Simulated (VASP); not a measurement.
# Al3Ga (Pm-3m) in VASP: further runs

The runs below take Al3Ga through single point, with r2SCAN.

Everything below comes from runs of VASP 6.6.1. Logs are shortened: lines on timing, memory, paths and dates and some standing lists are left out, and cuts for length are marked.

## (1) The cell of the first run

It takes space group Pm-3m (No. 221, cubic). The conventional cell has a = 4.003 Å, b = 4.003 Å, c = 4.003 Å, α = 90.00°, β = 90.00°, γ = 90.00°. Al (site symmetry 4/mmm) has 8 Al at 2.83 Å and 4 Ga at 2.83 Å within 3.7 Å. Ga (site symmetry m-3m) has 12 Al at 2.83 Å within 3.7 Å.

## (2) Single point, r2SCAN

POSCAR

```
Al3Ga
1.0
    4.0027920000      0.0000000000      0.0000000000
    0.0000000000      4.0027920000      0.0000000000
    0.0000000000      0.0000000000      4.0027920000
Al Ga
3 1
Direct
    0.5000000000      0.5000000000      0.0000000000
    0.0000000000      0.5000000000      0.5000000000
    0.5000000000      0.0000000000      0.5000000000
    0.0000000000      0.0000000000      0.0000000000
```

INCAR.step1

```
SYSTEM = Al3Ga
PREC     = Accurate       ! precision mode
ENCUT    = 520            ! plane-wave cutoff, eV
ISMEAR   = -1             ! smearing method
SIGMA    = 0.1            ! smearing width, eV
LREAL    = .False.        ! projectors in reciprocal space
LASPH    = .True.         ! aspherical terms in the spheres
NELM     = 60             ! most SCF steps
NBANDS   = 19             ! bands
GGA      = PE             ! functional
ALGO     = Normal         ! electronic algorithm
EDIFF    = 1E-4           ! SCF threshold, eV
LWAVE    = .True.         ! write WAVECAR
LCHARG   = .False.        ! write CHGCAR
```

INCAR.step2

```
SYSTEM = Al3Ga
PREC     = Accurate       ! precision mode
ENCUT    = 520            ! plane-wave cutoff, eV
EDIFF    = 1E-7           ! SCF threshold, eV
ISMEAR   = -1             ! smearing method
SIGMA    = 0.1            ! smearing width, eV
LREAL    = .False.        ! projectors in reciprocal space
LASPH    = .True.         ! aspherical terms in the spheres
NELM     = 60             ! most SCF steps
ALGO     = Normal         ! electronic algorithm
ISIF     = 2              ! what is computed and relaxed
LWAVE    = .False.        ! write WAVECAR
LCHARG   = .True.         ! write CHGCAR
METAGGA  = R2SCAN         ! meta-GGA
LMIXTAU  = .True.       
LELF     = .True.         ! ELF
LVHAR    = .True.       
NBANDS   = 19             ! bands
ISTART   = 1
```

KPOINTS

```
regular mesh
0
Gamma
  6 6 6
  0 0 0
```

Potentials or basis: VASP PAW PBE potentials, release 64 (Al, Ga_d).

On the command line:

```bash
> cat potpaw_PBE.64/Al/POTCAR potpaw_PBE.64/Ga_d/POTCAR > POTCAR
> cp INCAR.step1 INCAR
> mpirun -np 1 vasp_std > vasp.out
> cp INCAR.step2 INCAR
> mpirun -np 1 vasp_std > vasp.out
```

OUTCAR:

```text
SYSTEM = Al3Ga
   PREC = Accurate
   ENCUT = 520
   EDIFF = 1E-7
   ISMEAR = -1
   LREAL = .False.
   LASPH = .True.
   NELM = 60
   ISIF = 2
   METAGGA = R2SCAN
   ISTART = 1

 ion  position               nearest neighbor table
   1  0.500  0.500  0.000-   2 2.83   3 2.83   4 2.83   2 2.83   3 2.83   3 2.83   4 2.83   3 2.83
                             2 2.83   4 2.83   2 2.83   4 2.83
   2  0.000  0.500  0.500-   1 2.83   3 2.83   4 2.83   1 2.83   4 2.83   3 2.83   4 2.83   4 2.83
                             1 2.83   3 2.83   1 2.83   3 2.83
   3  0.500  0.000  0.500-   1 2.83   2 2.83   4 2.83   1 2.83   4 2.83   1 2.83   2 2.83   1 2.83
                             2 2.83   4 2.83   4 2.83   2 2.83
   4  0.000  0.000  0.000-   1 2.83   2 2.83   3 2.83   2 2.83   3 2.83   1 2.83   2 2.83   2 2.83
                             1 2.83   3 2.83   3 2.83   1 2.83

  LATTYP: Found a simple cubic cell.
 ALAT       =     4.0027920000

  Lattice vectors:

 A1 = (   4.0027920000,   0.0000000000,   0.0000000000)
 A2 = (   0.0000000000,   4.0027920000,   0.0000000000)
 A3 = (   0.0000000000,   0.0000000000,   4.0027920000)

Analysis of symmetry for initial positions (statically):
=====================================================================
 Subroutine PRICEL returns:
 Original cell was already a primitive cell.

 Routine SETGRP: Setting up the symmetry group for a
 simple cubic supercell.

 Subroutine GETGRP returns: Found 48 space group operations
 (whereof 48 operations were pure point group operations)
 out of a pool of 48 trial point group operations.

The static configuration has the point symmetry O_h .

Analysis of symmetry for dynamics (positions and initial velocities):
=====================================================================
 Subroutine PRICEL returns:
 Original cell was already a primitive cell.

 Routine SETGRP: Setting up the symmetry group for a
 simple cubic supercell.

 Subroutine GETGRP returns: Found 48 space group operations
 (whereof 48 operations were pure point group operations)
 out of a pool of 48 trial point group operations.

The dynamic configuration has the point symmetry O_h .

 Subroutine INISYM returns: Found 48 space group operations
 (whereof 48 operations are pure point group operations),
 and found     1 'primitive' translations

[... 92 lines left out ...]
   NELM   =     60;   NELMIN=  2; NELMDL=  0     # of ELM steps
   EDIFF  = 0.1E-06   stopping-criterion for ELM
   LREAL  =      F    real-space projection
   EDIFFG = 0.1E-05   stopping-criterion for IOM
   NSW    =      0    number of steps for IOM
   IBRION =     -1    ionic relax: 0-MD 1-quasi-New 2-CG
   NFREE  =      0    steps in history (QN), initial steepest desc. (CG)
   ISIF   =      2    stress and relaxation
   ISYM   =      2    0-nonsym 1-usesym 2-fastsym
   POTIM  = 0.5000    time-step for ionic-motion
   TEBEG  =    0.0;   TEEND  =   0.0 temperature during run
   PSTRESS=    0.0 pullay stress
   NELECT =      22.0000    total number of electrons
   NUPDOWN=      -1.0000    fix difference up-down
   EMIN   =  10.00;   EMAX   =-10.00  energy-range for DOS
   EFERMI =   0.00;   METHOD = LEGACY
   ISMEAR =    -1;   SIGMA  =   0.10  broadening in eV -4-tet -1-fermi 0-gaus
   EFERMI_NEDOS =   21; number of points for ismear=-14 and -15
   IALGO  =     38    algorithm
   IMIX   =      4    mixing-type and parameters
     AMIX     =   0.40;   BMIX     =  1.00
     AMIX_MAG =   1.60;   BMIX_MAG =  1.00
  volume/ion in A,a.u.               =      16.03       108.20
  Fermi-wavevector in a.u.,A,eV,Ry     =   1.146004  2.165633 17.868866  1.313325
  Thomas-Fermi vector in A             =   2.282690
   LORBIT       =      0    0 simple, 1 ext, 2 COOP (PROOUT), +10 PAW based schemes
   METAGGA = R2SCAN    functional components
   LHFCALC =     F    Hartree Fock is set to
   AEXX    =    0.0000 exact exchange contribution
   IVDW    =     0    specifies the selected vdW correction
   LEPSILON=     F    determine dielectric tensor
   LRPA    =     F    only Hartree local field effects (RPA)
 non-spin polarized calculation
  energy-cutoff  :      520.00
  volume of cell :       64.13
 maximum number of plane-waves:      1755
 NGX is ok and might be reduce to    30
   NGX = 15   NGY = 15   NGZ = 15

 number of electron      21.9999996 magnetization

 Free energy of the ion-electron system (eV)
  ---------------------------------------------------
  ext. energy  EPLUGINS =         0.00000000
  ---------------------------------------------------
  free energy    TOTEN  =       -31.54572393 eV

  energy without entropy =      -31.50673515  energy(sigma->0) =      -31.52622954

 E-fermi :   7.9917     XC(G=0): -11.5696

 val. band max:        7.9744737512   @ k =   0.5000   0.0000   0.0000
 cond. band min:       8.0131046994   @ k =   0.5000   0.3333   0.0000
 fundamental gap:      0.0386309481
 Fermi energy:         7.9917482557

 k-point     1 :       0.0000    0.0000    0.0000
  band No.  band energies     occupation
      1      -7.4650      2.00000
      2      -7.4650      2.00000
      3      -7.4372      2.00000
      4      -7.4372      2.00000
      5      -7.4372      2.00000
      6      -4.3303      2.00000
[... 417 lines left out ...]
      6       1.9289      2.00000
[... 11 lines left out ...]
     18      20.2694      0.00000
     19      20.2695      0.00000

------------------------ aborting loop because EDIFF is reached ----------------------------------------

  FORCE on cell =-STRESS in cart. coord.  units (eV):
  Direction    XX          YY          ZZ          XY          YZ          ZX
  --------------------------------------------------------------------------------------
  -------------------------------------------------------------------------------------
  Total        0.1823484      0.1823484      0.1823484     -0.0000000     -0.0000000      0.0000000
  in kB        4.5553682      4.5553682      4.5553682     -0.0000000     -0.0000000      0.0000000
  external PRESSURE =       4.5553682 kB  Pullay stress =       0.0000000 kB

 VOLUME and BASIS-vectors are now :
 -----------------------------------------------------------------------------
  energy-cutoff  :      520.00
  volume of cell :       64.13
      direct lattice vectors                 reciprocal lattice vectors
     4.002792000  0.000000000  0.000000000     0.249825622  0.000000000  0.000000000
     0.000000000  4.002792000  0.000000000     0.000000000  0.249825622  0.000000000
     0.000000000  0.000000000  4.002792000     0.000000000  0.000000000  0.249825622

 POSITION                                       TOTAL-FORCE (eV/Angst)
 -----------------------------------------------------------------------------------
      2.00140      2.00140      0.00000         0.000000      0.000000      0.000000
      0.00000      2.00140      2.00140         0.000000      0.000000      0.000000
      2.00140      0.00000      2.00140         0.000000      0.000000      0.000000
      0.00000      0.00000      0.00000         0.000000      0.000000      0.000000
 -----------------------------------------------------------------------------------
    total drift:                                0.000000     -0.000000     -0.000000

  FREE ENERGIE OF THE ION-ELECTRON SYSTEM (eV)
  ---------------------------------------------------
  free  energy   TOTEN  =       -31.5457239290 eV

  energy  without entropy=      -31.5067351475  energy(sigma->0) =      -31.52622954
```

OSZICAR.step1:

```text
N       E                     dE             d eps       ncg     rms          rms(c)
DAV:   1     0.845200759028E+02    0.84520E+02   -0.10101E+04   809   0.137E+03
DAV:   2    -0.716641420239E+01   -0.91686E+02   -0.87500E+02   792   0.281E+02
DAV:   3    -0.140872090774E+02   -0.69208E+01   -0.68307E+01   938   0.629E+01
DAV:   4    -0.142215431034E+02   -0.13433E+00   -0.13414E+00   953   0.815E+00
DAV:   5    -0.142259134215E+02   -0.43703E-02   -0.43697E-02  1027   0.154E+00    0.261E+00
DAV:   6    -0.141296179858E+02    0.96295E-01   -0.14586E-01  1042   0.597E+00    0.149E+00
DAV:   7    -0.140951587284E+02    0.34459E-01   -0.26384E-02  1166   0.154E+00    0.328E-01
DAV:   8    -0.140914214959E+02    0.37372E-02   -0.30806E-03  1025   0.592E-01    0.167E-01
DAV:   9    -0.140913373392E+02    0.84157E-04   -0.94991E-05   649   0.980E-02
   1 F= -.14091337E+02 E0= -.14072453E+02  d E =-.377688E-01
```

It took 2 min on 1 thread of Intel Xeon 8259CL, shared host; peak memory 0.18 GiB.

What came out:

* Free energy: -31.5457 eV
* Pressure: 0.5 GPa
* Band gap on the k mesh: zero (bands 11 and 12 overlap by 5.55 eV)

Caveat: the PAW data sets were made with another functional, which shifts forces and pressure a little.

## (3) Single point, r2SCAN

This run uses another cell than the first one, of 16.35 Å³/atom.

POSCAR

```
Al3Ga
1.0
    4.0293013288      0.0000000000      0.0000000000
    0.0000000000      4.0293013288      0.0000000000
    0.0000000000      0.0000000000      4.0293013288
Al Ga
3 1
Direct
    0.5000000000      0.5000000000      0.0000000000
    0.0000000000      0.5000000000      0.5000000000
    0.5000000000      0.0000000000      0.5000000000
    0.0000000000      0.0000000000      0.0000000000
```

INCAR.step1

```
SYSTEM = Al3Ga
PREC     = Accurate       ! precision mode
ENCUT    = 520            ! plane-wave cutoff, eV
ISMEAR   = -1             ! smearing method
SIGMA    = 0.1            ! smearing width, eV
LREAL    = .FALSE.        ! projectors in reciprocal space
LASPH    = .TRUE.         ! aspherical terms in the spheres
NELM     = 60             ! most SCF steps
NBANDS   = 19             ! bands
GGA      = PE             ! functional
ALGO     = Normal         ! electronic algorithm
EDIFF    = 1E-4           ! SCF threshold, eV
LWAVE    = .TRUE.         ! write WAVECAR
LCHARG   = .FALSE.        ! write CHGCAR
```

INCAR.step2

```
SYSTEM = Al3Ga
PREC     = Accurate       ! precision mode
ENCUT    = 520            ! plane-wave cutoff, eV
EDIFF    = 1E-6           ! SCF threshold, eV
ISMEAR   = -1             ! smearing method
SIGMA    = 0.1            ! smearing width, eV
LREAL    = .FALSE.        ! projectors in reciprocal space
LASPH    = .TRUE.         ! aspherical terms in the spheres
NELM     = 60             ! most SCF steps
ALGO     = Normal         ! electronic algorithm
ISIF     = 2              ! what is computed and relaxed
LWAVE    = .FALSE.        ! write WAVECAR
LCHARG   = .FALSE.        ! write CHGCAR
METAGGA  = R2SCAN         ! meta-GGA
LMIXTAU  = .TRUE.       
NBANDS   = 19             ! bands
ISTART   = 1
```

KPOINTS

```
Automatic mesh
0
G
  6 6 6
  0 0 0
```

Potentials or basis: VASP PAW PBE potentials, release 64 (Al, Ga_d).

On the command line:

```bash
> cat potpaw_PBE.64/Al/POTCAR potpaw_PBE.64/Ga_d/POTCAR > POTCAR
> cp INCAR.step1 INCAR
> mpirun -np 1 vasp_std > vasp.out
> cp INCAR.step2 INCAR
> mpirun -np 1 vasp_std > vasp.out
```

Run time: 80 s. Hardware: 1 thread of Intel Xeon 8259CL, shared host; peak memory 0.18 GiB.

The run converged. Its results:

* Free energy: -31.5424 eV
* Pressure: -1.2 GPa
* Band gap on the k mesh: zero (bands 11 and 12 overlap by 5.53 eV)

Levels at points of the mesh, in eV from the Fermi level:
```
           k point  band 9  band 10  band 11  band 12  band 13  band 14
(0.00, 0.00, 0.00)   -3.21    -2.59    -1.11    -1.11     5.87     5.87
(0.50, 0.00, 0.00)   -1.05    -0.62    -0.62     0.03     0.42     0.77
(0.50, 0.50, 0.00)   -6.93     1.08     1.31     1.83     1.83     2.57
(0.50, 0.50, 0.50)   -5.03    -4.99    -4.23    -4.23    -4.23    12.06
```

Caveat: the PAW data sets were made with another functional, which shifts forces and pressure a little.
